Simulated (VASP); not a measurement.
# ZrPbO3 (P4/mmm) in VASP: further runs

ZrPbO3 is run at these levels: r2SCAN; tasks: single point.

Program: VASP 6.6.1. These are calculated values, not measurements. Logs are shortened: lines on timing, memory, paths and dates and some standing lists are left out, and cuts for length are marked.

## Step 1: The cell of the first run

The structure is tetragonal, space group P4/mmm (No. 123). The conventional cell has a = 4.209 Å, b = 4.209 Å, c = 4.083 Å, α = 90.00°, β = 90.00°, γ = 90.00°. Within 2.7 Å of Zr (site symmetry 4/mmm) lie 6 O at 2.04 to 2.10 Å. Pb (site symmetry 4/mmm) has 12 O at 2.93 to 2.98 Å and 8 Zr at 3.61 Å within 3.9 Å. Within 2.8 Å of O (site symmetry mmm) lie 2 Zr at 2.10 Å. O (site symmetry 4/mmm) has 2 Zr at 2.04 Å within 2.7 Å.

## Step 2: Single point, r2SCAN (strain +0.000 along x and y, -0.030 along z)

File POSCAR:

```
ZrPbO3
1.0
    4.2089330000      0.0000000000      0.0000000000
    0.0000000000      4.2089330000      0.0000000000
    0.0000000000      0.0000000000      4.0826650100
Zr Pb O
1 1 3
Direct
    0.0000000000      0.0000000000      0.0000000000
    0.5000000000      0.5000000000      0.5000000000
    0.5000000000      0.0000000000      0.0000000000
    0.0000000000      0.0000000000      0.5000000000
    0.0000000000      0.5000000000      0.0000000000
```

File INCAR.step1:

```
ALGO = Normal
EDIFF = 1E-4
ENCUT = 520
GGA = PE
ISMEAR = 0
LASPH = True
LCHARG = False
LREAL = False
LWAVE = True
NBANDS = 30
NELM = 80
PREC = Accurate
SIGMA = 0.05
```

File INCAR.step2:

```
ALGO = Normal
EDIFF = 1E-6
ENCUT = 520
ISIF = 2
ISMEAR = 0
ISTART = 1
LASPH = True
LCHARG = False
LMIXTAU = True
LREAL = False
LWAVE = False
METAGGA = R2SCAN
NBANDS = 30
NELM = 80
PREC = Accurate
SIGMA = 0.05
```

File KPOINTS:

```
k-points
0
Gamma
  6 6 6
```

Potentials or basis: VASP PAW PBE potentials, release 64 (Zr_sv, Pb_d, O).

Run with:

```bash
$ cat potpaw_PBE.64/Zr_sv/POTCAR potpaw_PBE.64/Pb_d/POTCAR potpaw_PBE.64/O/POTCAR > POTCAR
$ cp INCAR.step1 INCAR
$ mpirun -np 1 vasp_std > vasp.out
$ cp INCAR.step2 INCAR
$ mpirun -np 1 vasp_std > vasp.out
```

OUTCAR:

```text
EDIFF = 1E-6
   ENCUT = 520
   ISIF = 2
   ISMEAR = 0
   ISTART = 1
   LASPH = True
   LREAL = False
   METAGGA = R2SCAN
   NELM = 80
   PREC = Accurate

 ion  position               nearest neighbor table
   1  0.000  0.000  0.000-   4 2.04   4 2.04   5 2.10   3 2.10   5 2.10   3 2.10   2 3.61   2 3.61
                             2 3.61   2 3.61   2 3.61   2 3.61   2 3.61   2 3.61
   2  0.500  0.500  0.500-   3 2.93   5 2.93   3 2.93   5 2.93   3 2.93   3 2.93   5 2.93   5 2.93
                             4 2.98   4 2.98   4 2.98   4 2.98   1 3.61   1 3.61   1 3.61   1 3.61
   3  0.500  0.000  0.000-   1 2.10   1 2.10   2 2.93   2 2.93   2 2.93   2 2.93
   4  0.000  0.000  0.500-   1 2.04   1 2.04   2 2.98   2 2.98   2 2.98   2 2.98
   5  0.000  0.500  0.000-   1 2.10   1 2.10   2 2.93   2 2.93   2 2.93   2 2.93

  LATTYP: Found a simple tetragonal cell.
 ALAT       =     4.2089330000
 C/A-ratio  =     0.9700000000

  Lattice vectors:

 A1 = (   4.2089330000,   0.0000000000,   0.0000000000)
 A2 = (   0.0000000000,   4.2089330000,   0.0000000000)
 A3 = (   0.0000000000,   0.0000000000,   4.0826650100)

Analysis of symmetry for initial positions (statically):
=====================================================================
 Subroutine PRICEL returns:
 Original cell was already a primitive cell.

 Routine SETGRP: Setting up the symmetry group for a
 simple tetragonal supercell.

 Subroutine GETGRP returns: Found 16 space group operations
 (whereof 16 operations were pure point group operations)
 out of a pool of 16 trial point group operations.

The static configuration has the point symmetry D_4h.

Analysis of symmetry for dynamics (positions and initial velocities):
=====================================================================
 Subroutine PRICEL returns:
 Original cell was already a primitive cell.

 Routine SETGRP: Setting up the symmetry group for a
 simple tetragonal supercell.

 Subroutine GETGRP returns: Found 16 space group operations
 (whereof 16 operations were pure point group operations)
 out of a pool of 16 trial point group operations.

The dynamic configuration has the point symmetry D_4h.

 Subroutine INISYM returns: Found 16 space group operations
 (whereof 16 operations are pure point group operations),
 and found     1 'primitive' translations

----------------------------------------------------------------------------------------

                                     Primitive cell

  volume of cell :      72.3249

  direct lattice vectors                    reciprocal lattice vectors
     4.208933000  0.000000000  0.000000000     0.237589907  0.000000000  0.000000000
     0.000000000  4.208933000  0.000000000     0.000000000  0.237589907  0.000000000
     0.000000000  0.000000000  4.082665010     0.000000000  0.000000000  0.244938048

  length of vectors
     4.208933000  4.208933000  4.082665010     0.237589907  0.237589907  0.244938048

  position of ions in fractional coordinates (direct lattice)
     0.000000000  0.000000000  0.000000000
     0.500000000  0.500000000  0.500000000
     0.500000000  0.000000000  0.000000000
     0.000000000  0.000000000  0.500000000
     0.000000000  0.500000000  0.000000000

  ion indices of the primitive-cell ions
   primitive index   ion index
                 1           1
                 2           2
                 3           3
                 4           4
                 5           5

----------------------------------------------------------------------------------------

 KPOINTS: k-points

Automatic generation of k-mesh.
 Grid dimensions read from file:
 generate k-points for:    6    6    6

 Generating k-lattice:

  Cartesian coordinates                     Fractional coordinates (reciprocal lattice)
     0.039598318  0.000000000  0.000000000     0.166666667  0.000000000  0.000000000
     0.000000000  0.039598318  0.000000000     0.000000000  0.166666667  0.000000000
     0.000000000  0.000000000  0.040823008     0.000000000  0.000000000  0.166666667

  Length of vectors
     0.039598318  0.039598318  0.040823008

  Shift w.r.t. Gamma in fractional coordinates (k-lattice)
     0.000000000  0.000000000  0.000000000

 Subroutine IBZKPT returns following result:
 ===========================================

 Found     40 irreducible k-points:

 Following reciprocal coordinates:
            Coordinates               Weight
  0.000000  0.000000  0.000000      1.000000
  0.166667  0.000000  0.000000      4.000000
  0.333333  0.000000  0.000000      4.000000
  0.500000  0.000000  0.000000      2.000000
  0.166667  0.166667  0.000000      4.000000
  0.333333  0.166667  0.000000      8.000000
[... 16 lines left out ...]
  0.333333  0.000000  0.333333      8.000000
  0.500000  0.000000  0.333333      4.000000
 [... further k-points ...]
   k-points           NKPTS =     40   k-points in BZ     NKDIM =     40   number of bands    NBANDS=     30
   number of dos      NEDOS =    301   number of ions     NIONS =      5
   total plane-waves  NPLWV =  30720
   dimension x,y,z NGX =    32 NGY =   32 NGZ =   30
   dimension x,y,z NGXF=    64 NGYF=   64 NGZF=   60
   ions per type =               1   1   3
   NGX,Y,Z   is equivalent  to a cutoff of  12.64, 12.64, 12.22 a.u.
   NGXF,Y,Z  is equivalent  to a cutoff of  25.28, 25.28, 24.43 a.u.
 SYSTEM =  unknown system
   PREC   = accura    normal or accurate (medium, high low for compatibility)
   ISTART =      1    job   : 0-new  1-cont  2-samecut
   ICHARG =      0    charge: 1-file 2-atom 10-const
   ISPIN  =      1    spin polarized calculation?
   LNONCOLLINEAR =      F non collinear calculations
   LSORBIT =      F    spin-orbit coupling
   LASPH  =      T    aspherical Exc in radial PAW
   ENCUT  =  520.0 eV  38.22 Ry    6.18 a.u.   7.83  7.83  7.59*2*pi/ulx,y,z
   NELM   =     80;   NELMIN=  2; NELMDL=  0     # of ELM steps
   EDIFF  = 0.1E-05   stopping-criterion for ELM
   LREAL  =      F    real-space projection
   EDIFFG = 0.1E-04   stopping-criterion for IOM
   NSW    =      0    number of steps for IOM
   IBRION =     -1    ionic relax: 0-MD 1-quasi-New 2-CG
   NFREE  =      0    steps in history (QN), initial steepest desc. (CG)
   ISIF   =      2    stress and relaxation
   ISYM   =      2    0-nonsym 1-usesym 2-fastsym
   POTIM  = 0.5000    time-step for ionic-motion
   TEBEG  =    0.0;   TEEND  =   0.0 temperature during run
   PSTRESS=    0.0 pullay stress
   NELECT =      44.0000    total number of electrons
   NUPDOWN=      -1.0000    fix difference up-down
   EMIN   =  10.00;   EMAX   =-10.00  energy-range for DOS
   EFERMI =   0.00;   METHOD = LEGACY
   ISMEAR =     0;   SIGMA  =   0.05  broadening in eV -4-tet -1-fermi 0-gaus
   EFERMI_NEDOS =   21; number of points for ismear=-14 and -15
   IALGO  =     38    algorithm
   IMIX   =      4    mixing-type and parameters
     AMIX     =   0.40;   BMIX     =  1.00
     AMIX_MAG =   1.60;   BMIX_MAG =  1.00
  volume/ion in A,a.u.               =      14.46        97.61
  Fermi-wavevector in a.u.,A,eV,Ry     =   1.387170  2.621372 26.180896  1.924242
  Thomas-Fermi vector in A             =   2.511417
   LORBIT       =      0    0 simple, 1 ext, 2 COOP (PROOUT), +10 PAW based schemes
   METAGGA = R2SCAN    functional components
   LHFCALC =     F    Hartree Fock is set to
   AEXX    =    0.0000 exact exchange contribution
   IVDW    =     0    specifies the selected vdW correction
   LEPSILON=     F    determine dielectric tensor
   LRPA    =     F    only Hartree local field effects (RPA)
 non-spin polarized calculation
 Gauss-broadening in eV      SIGMA  =   0.05
  energy-cutoff  :      520.00
  volume of cell :       72.32
 maximum number of plane-waves:      1976
 NGX is ok and might be reduce to    32
   NGX = 15   NGY = 15   NGZ = 15

 number of electron      43.9999992 magnetization

 Free energy of the ion-electron system (eV)
  ---------------------------------------------------
  ext. energy  EPLUGINS =         0.00000000
  ---------------------------------------------------
  free energy    TOTEN  =      -110.32818034 eV

  energy without entropy =     -110.32818034  energy(sigma->0) =     -110.32818034

 E-fermi :   5.4343     XC(G=0): -11.5526

 val. band max:        5.1127204059   @ k =   0.0000   0.0000   0.5000
 cond. band min:       7.7850282684   @ k =   0.0000   0.0000   0.5000
 fundamental gap:      2.6723078625
 Fermi energy:         5.4342621883

 k-point     1 :       0.0000    0.0000    0.0000
  band No.  band energies     occupation
      1     -43.3853      2.00000
      2     -20.8729      2.00000
      3     -20.8211      2.00000
      4     -20.8211      2.00000
      5     -12.6518      2.00000
      6     -12.2566      2.00000
[... 22 lines left out ...]
     29      12.8826      0.00000
     30      13.3072      0.00000

 k-point     2 :       0.1667    0.0000    0.0000
  band No.  band energies     occupation
      1     -43.3844      2.00000
      2     -20.8944      2.00000
      3     -20.8715      2.00000
      4     -20.8197      2.00000
      5     -12.5752      2.00000
      6     -12.2067      2.00000
[... 22 lines left out ...]
     29      13.1853      0.00000
     30      13.9335      0.00000

 k-point     3 :       0.3333    0.0000    0.0000
  band No.  band energies     occupation
      1     -43.3826      2.00000
      2     -21.0340      2.00000
      3     -20.8688      2.00000
      4     -20.8169      2.00000
      5     -12.4833      2.00000
      6     -12.1387      2.00000
[... 22 lines left out ...]
     29      13.2626      0.00000
     30      15.2815      0.00000

 k-point     4 :       0.5000    0.0000    0.0000
  band No.  band energies     occupation
      1     -43.3817      2.00000
      2     -21.1007      2.00000
      3     -20.8674      2.00000
      4     -20.8155      2.00000
      5     -12.4489      2.00000
      6     -12.1034      2.00000
[... 616 lines left out ...]
     29      13.5001      0.00000
     30      15.8621      0.00000

 k-point    23 :       0.3333    0.0000    0.3333
  band No.  band energies     occupation
      1     -43.3784      2.00000
      2     -21.1630      2.00000
      3     -21.0252      2.00000
      4     -20.8100      2.00000
      5     -12.2985      2.00000
      6     -11.4817      2.00000
[... 22 lines left out ...]
     29      13.9323      0.00000
     30      16.9978      0.00000

 k-point    24 :       0.5000    0.0000    0.3333
  band No.  band energies     occupation
      1     -43.3775      2.00000
      2     -21.1609      2.00000
      3     -21.0912      2.00000
      4     -20.8084      2.00000
      5     -12.3143      2.00000
      6     -11.3338      2.00000
[... 22 lines left out ...]
     29      13.9671      0.00000
     30      17.6221      0.00000

 [... further k-points ...]
[... 5 lines left out ...]
  --------------------------------------------------------------------------------------
  -------------------------------------------------------------------------------------
  Total       -1.2651248     -1.2651248      2.0605592      0.0000000     -0.0000000      0.0000000
  in kB      -28.0256822    -28.0256822     45.6465436      0.0000000     -0.0000000      0.0000000
  external PRESSURE =      -3.4682736 kB  Pullay stress =       0.0000000 kB

 VOLUME and BASIS-vectors are now :
 -----------------------------------------------------------------------------
  energy-cutoff  :      520.00
  volume of cell :       72.32
      direct lattice vectors                 reciprocal lattice vectors
     4.208933000  0.000000000  0.000000000     0.237589907  0.000000000  0.000000000
     0.000000000  4.208933000  0.000000000     0.000000000  0.237589907  0.000000000
     0.000000000  0.000000000  4.082665010     0.000000000  0.000000000  0.244938048

 POSITION                                       TOTAL-FORCE (eV/Angst)
 -----------------------------------------------------------------------------------
      0.00000      0.00000      0.00000         0.000000      0.000000      0.000000
      2.10447      2.10447      2.04133         0.000000      0.000000      0.000000
      2.10447      0.00000      0.00000         0.000000      0.000000      0.000000
      0.00000      0.00000      2.04133         0.000000      0.000000      0.000000
      0.00000      2.10447      0.00000         0.000000      0.000000      0.000000
 -----------------------------------------------------------------------------------
    total drift:                                0.000000      0.000000     -0.000000

  FREE ENERGIE OF THE ION-ELECTRON SYSTEM (eV)
  ---------------------------------------------------
  free  energy   TOTEN  =      -110.3281803387 eV

  energy  without entropy=     -110.3281803387  energy(sigma->0) =     -110.32818034
```

It took 7.6 min on 1 thread of Intel Xeon 8259CL, shared host; peak memory 0.24 GiB.

What came out:

```
Free energy            : -110.3282 eV
Pressure               : -0.3 GPa
Band gap on the k mesh : 2.67 eV
```

Levels at points of the mesh, in eV from the valence-band top:
```tsv
k point	band 20	band 21	band 22	band 23	band 24	band 25
(0.00, 0.00, 0.00)	-0.52	-0.52	-0.41	4.14	4.22	4.22
(0.50, 0.00, 0.00)	-0.56	-0.45	-0.12	2.86	4.26	5.43
(0.50, 0.50, 0.00)	-1.42	-0.75	-0.07	4.73	4.73	4.96
(0.00, 0.00, 0.50)	-0.56	-0.56	0.00	2.67	4.20	5.51
(0.50, 0.00, 0.50)	-1.75	-0.93	0.00	4.69	4.79	4.97
(0.50, 0.50, 0.50)	-0.10	-0.04	-0.04	6.04	6.11	6.11
```

Caveat: the cell differs from its parent crystal (strain +0.000 along x and y, -0.030 along z); the stress differs along the axes, from -3 to 5 GPa; the PAW data sets were made with another functional, which shifts forces and pressure a little; spin-orbit coupling is left out, which moves the levels of the heavy elements. A k mesh can miss the band edges.

(Continued in part 2 of 2.)
